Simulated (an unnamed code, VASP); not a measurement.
# Cross-check of C (Diamond) between VASP and the unnamed code

Aim: how closely do two programs agree when they are given the same cell, functional and k mesh? The cell is taken from a series of runs on this material, whose earlier steps may have relaxed, scaled, displaced or heated it; both programs get it as it stands.

Calculated with the unnamed code; plane waves, with VASP 6.6.1 beside it; HSE06.

### Step 1. The structure

Symmetry: Fd-3m, No. 227, cubic system. Conventional cell: a = 3.585 Å, b = 3.585 Å, c = 3.585 Å, α = 90.00°, β = 90.00°, γ = 90.00°. Nearest to C lie 4 C at 1.55 Å.

### Step 2. The unnamed code: single point, HSE06

The unnamed code runs on its PAW soft_1 files.

A single point takes one fixed geometry, so differences don't come from the geometry; what else differs is listed under the comparison.

input.yaml reads:

```yaml
crystal:
  lattice:
    - [0.0, 1.79228685, 1.79228685]
    - [1.79228685, 0.0, 1.79228685]
    - [1.79228685, 1.79228685, 0.0]
  atoms:
    - { symbol: C, position: [0.0, 0.0, 0.0] }
    - { symbol: C, position: [0.25, 0.25, 0.25] }
kpoints:
  mp_grid: { grid: [6, 6, 6] }
  band_path:
    path:
      - [0.0, 0.0, 0.0]
      - [0.5, 0.0, 0.5]
      - [0.625, 0.25, 0.625]
      - [0.375, 0.375, 0.75]
      - [0.5, 0.5, 0.5]
      - [0.5, 0.25, 0.75]
      - [0.35, 0.0, 0.35]
    npoints: 1
hamiltonian:
  xc: hse06
  pseudopotentials: { kind: paw, paw: { folder: soft_1 } }
scf:
  occupations: { method: fixed }
  n_extra_bands: 4
output:
  eigenvalues: true
  write_density: true
  write_potential: true
  elf: true
  volumetric_format: npy
```

On the command line:

```
dft run input.yaml --threads 3 --pin off --max-ram 92160MiB --backend cuda --events-out ev --progress --plain --runs-dir out --devices 1 --max-vram 13GiB
```

Numbers of over 12 decimals in the logs are rounded to 6 here.

What it wrote:

```text
scf.n_extra_bands = 4 over 4 filled bands (N_el = 8.0): the run solves 8 bands
GPUs: using 1 of 1 available (devices: 1).
Engine: dft, x86_64-unknown-linux-gnu
Pseudopotentials: kind: paw
Pseudopotential: C, paw, valence charge 4, recommended cutoff 420 eV (normal), soft_1/C.paw
Functional definition: HSE06
  parameter a = 0.25
  parameter omega = 0.11/bohr
  exchange = pbe_x - a*pbe_x_sr(omega) + a*exact_x_sr(omega)
  correlation = pbe_c
davidson cushion auto → on  (no smearing: the cushion is to keep the highest requested band from converging to the state above it; pin scf.eigensolver.cushion to override)
device memory: the entry about to start is reckoned to put 0.3 GiB on a device that reports 18.9 GiB free (of which the cap on the GPU budget leaves the run 13.0 GiB)
GPU FFT provider: cuFFT
GPU libraries: cuBLAS 13.8.2, cuFFT 12.4.0, cuSOLVER 12.3.4
Crystal: 2 atoms, lattice volume = 11.515 Å³
Basis set: ecut = 420 eV, 229 PW (Γ)
Bands: 8, of which v1, the nominal top of the filled ones, is band 4 counted from 1 (3 counted from 0)
Symmetry: 48 space group operations
Space group: Fd-3m (ITA 227), of the structure as read, at distance tolerance 2.3e-5 Å
k-points: 16 of 216
Non-local potential: C, projectors of the file, l = 0: 2, l = 1: 2, l = 2: 1
PAW form: soft (Blöchl's): semilocal exchange-correlation on the pseudo side does not see the compensation charge
PAW frozen core: C, regenerated for the run's functional, and the local potential with it (the file was generated under x = pbe(κ = 0.804, μ = 0.219515), c = pbe(β = 0.066725))
PAW one-centre angular grid: C, 110 points (default); XC on 64 Gauss nodes
Initial density: superposition of atomic densities (chi_scale 0.1, normalization cell)
Initial wavefunctions: pseudopotential atomic-orbital guess
GPU buffer pool allocated for 5832 grid points (all kernels)
GPU transforms: local potential and band sums: pruned to the plane-wave sphere, on 18×18×18
Functional: x = pbe(κ = 0.804, μ = 0.219515), c = pbe(β = 0.066725), warm-up for x = pbe(κ = 0.804, μ = 0.219515) + 0.25 (exact − pbe) at short range (hse, ω = 0.207870 Å⁻¹), c = pbe(β = 0.066725); HSE06 as pw.x's `hse` composes it (authors' and Libxc's form: `xc: wpbeh`)
SCF iter   1: F=—  HF=-502.133181 eV  |F-HF|=—  |Δ(HF+E_count)|=         —  Δρ=1.36e-1  dr2=1.50e0  ethr=1.00e-1  ⟨swp⟩=3.6  Hψ=462  notcnv=0
preconditioner: auto → none  [insulator: Δε(μ)=4.744 eV  Ē_g=19.398 eV  n_scr=0 (ndim 8)  ℏωp=31.0 eV  f_vac=0.000]
SCF iter   2: F=—  HF=-501.653222 eV  |F-HF|=—  |Δ(HF+E_count)|=   4.80e-1  Δρ=5.48e-2  dr2=2.13e-1  ethr=1.87e-2  ⟨swp⟩=2.0  Hψ=320  notcnv=0
iter 3 solved again at ethr=1.57e-5 eV; its pass at ethr=2.66e-3 eV (dr2=1.25e-3 eV) is discarded
SCF iter   3: F=-501.604483 eV  HF=-501.603942 eV  |F-HF|=5.41e-4  |Δ(HF+E_count)|=   4.93e-2  Δρ=5.55e-3  dr2=1.15e-3  ethr=1.57e-5  ⟨swp⟩=3.0  Hψ=720  notcnv=0
SCF 1 stopped early in 3 iterations: F = -501.604483 eV  dr2 = 1.15e-3
  greatest PAW one-centre occupation: 0.644 electrons in one spin orbital (limit 2), on the C atom at site 1 (counted from 0), in its partial waves of l = 0
device memory: the entry about to start is reckoned to put 0.7 GiB on a device that reports 18.9 GiB free (of which the cap on the GPU budget leaves the run 13.0 GiB)
GPU FFT provider: cuFFT
GPU libraries: cuBLAS 13.8.2, cuFFT 12.4.0, cuSOLVER 12.3.4
Initial density: handed on by an earlier stage of this run
Initial wavefunctions: those handed on with the density
GPU buffer pool allocated for 5832 grid points (all kernels)
GPU transforms: local potential and band sums: pruned to the plane-wave sphere, on 18×18×18
Functional: x = pbe(κ = 0.804, μ = 0.219515) + 0.25 (exact − pbe) at short range (hse, ω = 0.207870 Å⁻¹), c = pbe(β = 0.066725); HSE06 as pw.x's `hse` composes it (authors' and Libxc's form: `xc: wpbeh`)
Exchange kernel: α = 0.2500, screened, ω = 0.2079 Å⁻¹, Wigner–Seitz truncation, v(0) = 1018.7136 eV·Å³, q-mesh 6×6×6, nearest image of the exchange supercell L = 15.21 Å, pair-density grid 12×12×12, without the augmentation charges, whose exchange is taken in its separable form by FFT convolution over the k-point mesh (sized by the pseudopotential files, 15×15×15 at the most), smooth part of the exact exchange by density-matrix convolution in up to 386.2 MiB of GPU memory as planned if the GPU has room (build and FFT work areas not counted)
Frozen-core exchange: fock
SCF iter   1: F=—  HF=-501.743553 eV  |F-HF|=—  |Δ(HF+E_count)|=         —  Δρ=1.51e-2  dr2=9.56e-3  ethr=1.44e-4  ⟨swp⟩=4.1  Hψ=543  notcnv=0
preconditioner: auto → none  [insulator: Δε(μ)=5.223 eV  Ē_g=21.973 eV  n_scr=0 (ndim 8)  ℏωp=31.0 eV  f_vac=0.000]
SCF iter   2: F=—  HF=-501.740539 eV  |F-HF|=—  |Δ(HF+E_count)|=   3.01e-3  Δρ=6.99e-3  dr2=1.79e-3  ethr=1.09e-4  ⟨swp⟩=2.0  Hψ=320  notcnv=0
SCF iter   3: F=—  HF=-501.741943 eV  |F-HF|=—  |Δ(HF+E_count)|=   1.40e-3  Δρ=1.39e-3  dr2=7.22e-5  ethr=2.12e-5  ⟨swp⟩=2.4  Hψ=326  notcnv=0
SCF iter   4: F=-501.741921 eV  HF=-501.741921 eV  |F-HF|=2.06e-7  |Δ(HF+E_count)|=   2.15e-5  Δρ=1.52e-4  dr2=1.74e-6  ethr=8.44e-7  ⟨swp⟩=2.0  Hψ=320  notcnv=0
SCF 2 stopped early in 4 iterations: F = -501.741921 eV  dr2 = 1.74e-6
  greatest PAW one-centre occupation: 0.646 electrons in one spin orbital (limit 2), on the C atom at site 1 (counted from 0), in its partial waves of l = 0
hybrid outer 1: dexx = +2.027e-3 eV, tail = 1.22e-5 eV
GPU FFT provider: cuFFT
GPU libraries: cuBLAS 13.8.2, cuFFT 12.4.0, cuSOLVER 12.3.4
GPU buffer pool allocated for 5832 grid points (all kernels)
GPU transforms: local potential and band sums: pruned to the plane-wave sphere, on 18×18×18
Exchange kernel: α = 0.2500, screened, ω = 0.2079 Å⁻¹, Wigner–Seitz truncation, v(0) = 1018.7136 eV·Å³, q-mesh 6×6×6, nearest image of the exchange supercell L = 15.21 Å, pair-density grid 12×12×12, without the augmentation charges, whose exchange is taken in its separable form by FFT convolution over the k-point mesh (sized by the pseudopotential files, 15×15×15 at the most), smooth part of the exact exchange by density-matrix convolution in up to 386.2 MiB of GPU memory as planned if the GPU has room (build and FFT work areas not counted)
Frozen-core exchange: fock
SCF iter   1: F=—  HF=-501.741949 eV  |F-HF|=—  |Δ(HF+E_count)|=         —  Δρ=8.69e-5  dr2=3.20e-7  ethr=7.65e-7  ⟨swp⟩=2.2  Hψ=325  notcnv=0
preconditioner: auto → none  [insulator: Δε(μ)=5.289 eV  Ē_g=21.975 eV  n_scr=0 (ndim 8)  ℏωp=31.0 eV  f_vac=0.000]
iter 2 solved again at ethr=6.61e-11 eV; its pass at ethr=3.09e-9 eV (dr2=5.28e-9 eV) is discarded
SCF iter   2: F=-501.741949 eV  HF=-501.741949 eV  |F-HF|=6.97e-9  |Δ(HF+E_count)|=   3.88e-8  Δρ=1.69e-5  dr2=9.65e-9  ethr=6.61e-11  ⟨swp⟩=2.2  Hψ=746  notcnv=0
SCF 3 converged in 2 iterations: F = -501.741949 eV  dr2 = 9.65e-9
hybrid outer 2: dexx = +9.498e-8 eV, tail = 2.71e-8 eV, Δε = 1.90e-3 eV (about 1.15e-4 eV left of the loop's levels)
device memory: the entry about to start is reckoned to put 0.2 GiB on a device that reports 19.1 GiB free (of which the cap on the GPU budget leaves the run 13.0 GiB)
NSCF: frozen V_eff on 7 k-points
hybrid SCF converged: 2 outer / 6 inner (+3 warm-up), last move |dexx| = 9.50e-8 eV, tail = 2.71e-8 eV
Stability not checked: this state was not tested for a lower state beside it, because the functional holds exact exchange (a hybrid, or Hartree-Fock), whose exchange loop this test does not read (fock_operator; see scf.lower_state_search)
Free energy (F): -501.741949 eV
Frozen-core exchange: fock
Harris-Foulkes:  -501.741949 eV  (|F-HF|=6.97e-9)
Internal energy: -501.741949 eV  (E = F + TS)
E sigma→0 (E₀):  -501.741949 eV
Fermi energy:    12.459994 eV
--- Per-component energies (eV) ---
  E_band       = 21.711668
  E_kinetic    = 178.477619
  E_local      = -110.062994  (includes V_loc(G=0)·N_el)
  E_nonlocal   = 44.658754
  E_hartree    = 26.390934
  E_xc         = -77.175246
  E_vxc        = -94.327484  (∫ρ·V_xc dr)
  E_exx        = -18.217063  (= α·E_x^exact, valence–valence)
  E_paw        = -199.549345  (= ΣΔE_a)
  E_vpaw       = -13.382232  (= ΣTr[D̂ρ^β])
  E_aug_tail   = 0.000042  (compensation charges beyond the density's cutoff)
  E_ewald      = -346.230212
  E_core_change = -0.034436  (= ΣΔE_core)
  E_smearing   = -0.000000  (= −TS)
  E_closure    = 0.000000  (closes the sum)
  Σ components = -501.741949   (vs F -501.741949, Δ=-5.68e-14)
--- Band table (eV; the first three rows and the last of 16) ---
  k-point 0: bands = ["-10.8661", "12.4600", "12.4600", "12.4600", "19.3951", "19.3951", "19.3951", "27.3028"]
  k-point 1: bands = ["-10.0444", "8.4238", "11.3802", "11.3802", "20.8147", "20.8147", "21.1935", "28.0525"]
  k-point 2: bands = ["-7.6353", "2.2936", "9.9640", "9.9640", "22.2453", "22.2453", "22.3210", "29.4887"]
  k-point 15: bands = ["-0.9391", "-0.9391", "4.0954", "4.0954", "22.0146", "22.0146", "28.8527", "28.8527"]
```

The job ended after 16 s (1 × NVIDIA H100 80GB HBM3 (shared by up to 6 runs) with 3 threads of AMD EPYC 7R13 (Zen 3), shared host; peak memory 0.99 GiB).

The column dr2 measures how far the density is from self-consistency, as an energy; F and HF (Harris–Foulkes) agree once it is small.

### Step 3. VASP: single point, HSE06

The same cell, functional and mesh now go to VASP, with its own data sets.

Lines of VASP's logs that name or quote its potential files are left out.

The run reads the wave functions of an earlier VASP run, which isn't shown here.

INCAR reads:

```
SYSTEM = C
PREC = Accurate
ENCUT = 520
EDIFF = 1E-06
NELM = 100
ISMEAR = 0
SIGMA = 0.01
LREAL = .FALSE.
ALGO = Normal
LHFCALC = .TRUE.
AEXX = 0.25
GGA = PE
HFSCREEN = 0.208
LASPH = .TRUE.
NBANDS = 10
PRECFOCK = Fast
LORBIT = 11
LWAVE = .FALSE.
LCHARG = .FALSE.
ISIF = 2
```

POSCAR reads:

```
C
1.0
    0.0000000000      1.7922868500      1.7922868500
    1.7922868500      0.0000000000      1.7922868500
    1.7922868500      1.7922868500      0.0000000000
C
2
Direct
    0.0000000000      0.0000000000      0.0000000000
    0.2500000000      0.2500000000      0.2500000000
```

KPOINTS reads:

```
Automatic mesh
0
Gamma
6 6 6
0 0 0
```

The projector-augmented-wave data sets are C (PBE family, release 64).

On the command line:

```
export OMP_NUM_THREADS=4
mpirun -np 1 vasp_std
```

What it wrote:

```text
[banner, memory and clock lines left out]
running    1 mpi-ranks, on    1 nodes
 distrk:  each k-point on    1 cores,    1 groups
 distr:  one band on    1 cores,    1 groups
 Offloading initialized ...    1 GPUs detected
 POSCAR found type information on POSCAR C
 POSCAR found :  1 types and       2 ions
 LDA part: xc-table for (Slater+PW92), standard interpolation
 found WAVECAR, reading the header
 POSCAR, INCAR and KPOINTS ok, starting setup
 FFT: planning ... GRIDC
 FFT: planning ... GRID_SOFT
 FFT: planning ... GRID
 reading WAVECAR
 the WAVECAR file was read successfully
 initial charge from wavefunction
 entering main loop
       N       E                     dE             d eps       ncg     rms          rms(c)
DAV:   1    -0.210296537955E+02   -0.21030E+02   -0.28752E-01   324   0.416E+00    0.714E-01
DAV:   2    -0.210299508837E+02   -0.29709E-03   -0.14013E-03   338   0.320E-01    0.447E-01
DAV:   3    -0.210293667164E+02    0.58417E-03   -0.37613E-04   326   0.160E-01    0.242E-01
DAV:   4    -0.210292085853E+02    0.15813E-03   -0.11638E-04   324   0.923E-02    0.130E-01
DAV:   5    -0.210291652302E+02    0.43355E-04   -0.28283E-05   340   0.460E-02    0.690E-02
DAV:   6    -0.210291533415E+02    0.11889E-04   -0.64969E-06   332   0.225E-02    0.376E-02
DAV:   7    -0.210291497763E+02    0.35652E-05   -0.16796E-06   296   0.118E-02    0.203E-02
DAV:   8    -0.210291487252E+02    0.10512E-05   -0.40575E-07   160   0.598E-03    0.113E-02
DAV:   9    -0.210291484075E+02    0.31766E-06   -0.13406E-07   160   0.375E-03
   1 F= -.21029148E+02 E0= -.21029148E+02  d E =-.406286E-12
```

OUTCAR, selected parts (step 3):

```text
ion  position               nearest neighbor table
   1  0.000  0.000  0.000-   2 1.55   2 1.55   2 1.55   2 1.55
   2  0.250  0.250  0.250-   1 1.55   1 1.55   1 1.55   1 1.55

  LATTYP: Found a face centered cubic cell.
 ALAT       =     3.5845737000

 Subroutine GETGRP returns: Found 48 space group operations
 (whereof 24 operations were pure point group operations)

The static configuration has the point symmetry T_d .
 The point group associated with its full space group is O_h .

 Found     16 irreducible k-points:

   k-points           NKPTS =     16   k-points in BZ     NKDIM =    216   number of bands    NBANDS=     10

   dimension x,y,z NGX =    20 NGY =   20 NGZ =   20
   dimension x,y,z NGXF=    40 NGYF=   40 NGZF=   40

   ENCUT  =  520.0 eV  38.22 Ry    6.18 a.u.   4.71  4.71  4.71*2*pi/ulx,y,z

   NELECT =       8.0000    total number of electrons

 k-points in reciprocal lattice and weights: Automatic mesh
   0.00000000  0.00000000  0.00000000       0.005
   0.16666667  0.00000000  0.00000000       0.037
   0.33333333  0.00000000  0.00000000       0.037
   0.50000000  0.00000000  0.00000000       0.019
   0.16666667  0.16666667  0.00000000       0.028
   0.33333333  0.16666667  0.00000000       0.111
   0.50000000  0.16666667  0.00000000       0.111
  -0.33333333  0.16666667  0.00000000       0.111
  -0.16666667  0.16666667  0.00000000       0.056
[...]
-0.33333333  0.33333333  0.16666667       0.111
  -0.33333333  0.50000000  0.16666667       0.056

  exchange ACFDT corr.  =         0.00000000  see jH, gK, PRB 81, 115126

 average (electrostatic) potential at core
       1 -41.8710       2 -41.8710

 E-fermi :   8.9427

 k-point     1 :       0.0000    0.0000    0.0000
  band No.  band energies     occupation
      1     -14.4234      2.00000
      2       8.8990      2.00000
      3       8.8990      2.00000
      4       8.8990      2.00000
      5      15.8291      0.00000
      6      15.8291      0.00000
      7      15.8291      0.00000
      8      23.8068      0.00000
      9      29.5446      0.00000
    ...

 k-point     2 :       0.1667    0.0000    0.0000
  band No.  band energies     occupation
      1     -13.6017      2.00000
      2       4.8626      2.00000
      3       7.8209      2.00000
      4       7.8209      2.00000
      5      17.2513      0.00000
      6      17.2513      0.00000
      7      17.6362      0.00000
      8      24.5492      0.00000
      9      30.6699      0.00000
    ...

 k-point     3 :       0.3333    0.0000    0.0000
  band No.  band energies     occupation
      1     -11.1933      2.00000
      2      -1.2661      2.00000
      3       6.4076      2.00000
      4       6.4076      2.00000
      5      18.6790      0.00000
      6      18.6790      0.00000
      7      18.7761      0.00000
      8      25.9643      0.00000
      9      31.4457      0.00000
    ...

  Total       -0.9857103     -0.9857103     -0.9857103      0.0000000     -0.0000000      0.0000000
  in kB     -137.1536339   -137.1536339   -137.1536339      0.0000000     -0.0000000      0.0000000
  external PRESSURE =    -137.1536339 kB  Pullay stress =       0.0000000 kB

  energy-cutoff  :      520.00
  volume of cell :       11.51
      direct lattice vectors                 reciprocal lattice vectors
     0.000000000  1.792286850  1.792286850    -0.278973201  0.278973201  0.278973201
     1.792286850  0.000000000  1.792286850     0.278973201 -0.278973201  0.278973201
     1.792286850  1.792286850  0.000000000     0.278973201  0.278973201 -0.278973201

 POSITION                                       TOTAL-FORCE (eV/Angst)
 -----------------------------------------------------------------------------------
      0.00000      0.00000      0.00000         0.000000      0.000000      0.000000
      0.89614      0.89614      0.89614        -0.000000     -0.000000     -0.000000
 -----------------------------------------------------------------------------------
    total drift:                               -0.000000     -0.000000     -0.000000

  FREE ENERGIE OF THE ION-ELECTRON SYSTEM (eV)
  ---------------------------------------------------
  free  energy   TOTEN  =       -21.0291484075 eV

  energy  without entropy=      -21.0291484075  energy(sigma->0) =      -21.02914841

 total charge
# of ion       s       p       d       tot
------------------------------------------
    1        0.831   1.727   0.000   2.558
    2        0.831   1.727   0.000   2.558
--------------------------------------------------
tot          1.661   3.454   0.000   5.115

[... 3 further parts left out ...]
```

The run ends at a pressure of -13.72 GPa.

### Step 4. Side by side

Known differences besides the potentials themselves: exact exchange at q = 0 is treated differently, which shows on coarse meshes; VASP keeps PBE cores, the unnamed code makes them for the functional; fixed occupations in the unnamed code, narrow Gaussian smearing in VASP; the cutoff is 420 eV in the unnamed code and 520 eV in VASP; VASP takes a coarser grid for exact exchange (PRECFOCK = Fast). Total energies have different zeros and are not compared.

Compared:

| quantity | unnamed code | VASP | difference |
| --- | --- | --- | --- |
| gap on the k mesh (eV) | 5.289 | 5.280 | +0.009 |

A gap on the mesh is an upper bound, since the band edges may lie between its points.

### Step 5. What came out

```yaml
difference_in_gap_on_the_k_mesh_single_point_hse06: 0.0088 eV
```

**Reading.** The difference in gap on the k mesh is 0.0088 eV (single point, HSE06), within the 0.08 eV picked in this series as the mark of a large difference. How closely two codes agree says nothing of how well the functional describes the real material.

[Lines on the potential files, build, host, timing and source positions are cut from VASP's logs without a mark.]

[Logs are printed without paths, hosts, clocks, repeated set-up lines and the standing remarks that a program may print on its own settings, such as how far it seeks lower states.]

[Hosts, paths, dates, database ids (printed as entryN), source tags and the programs' standing remarks are cut or masked in the printed files.]

[VASP runs that did not converge can be left out without a line of their own.]
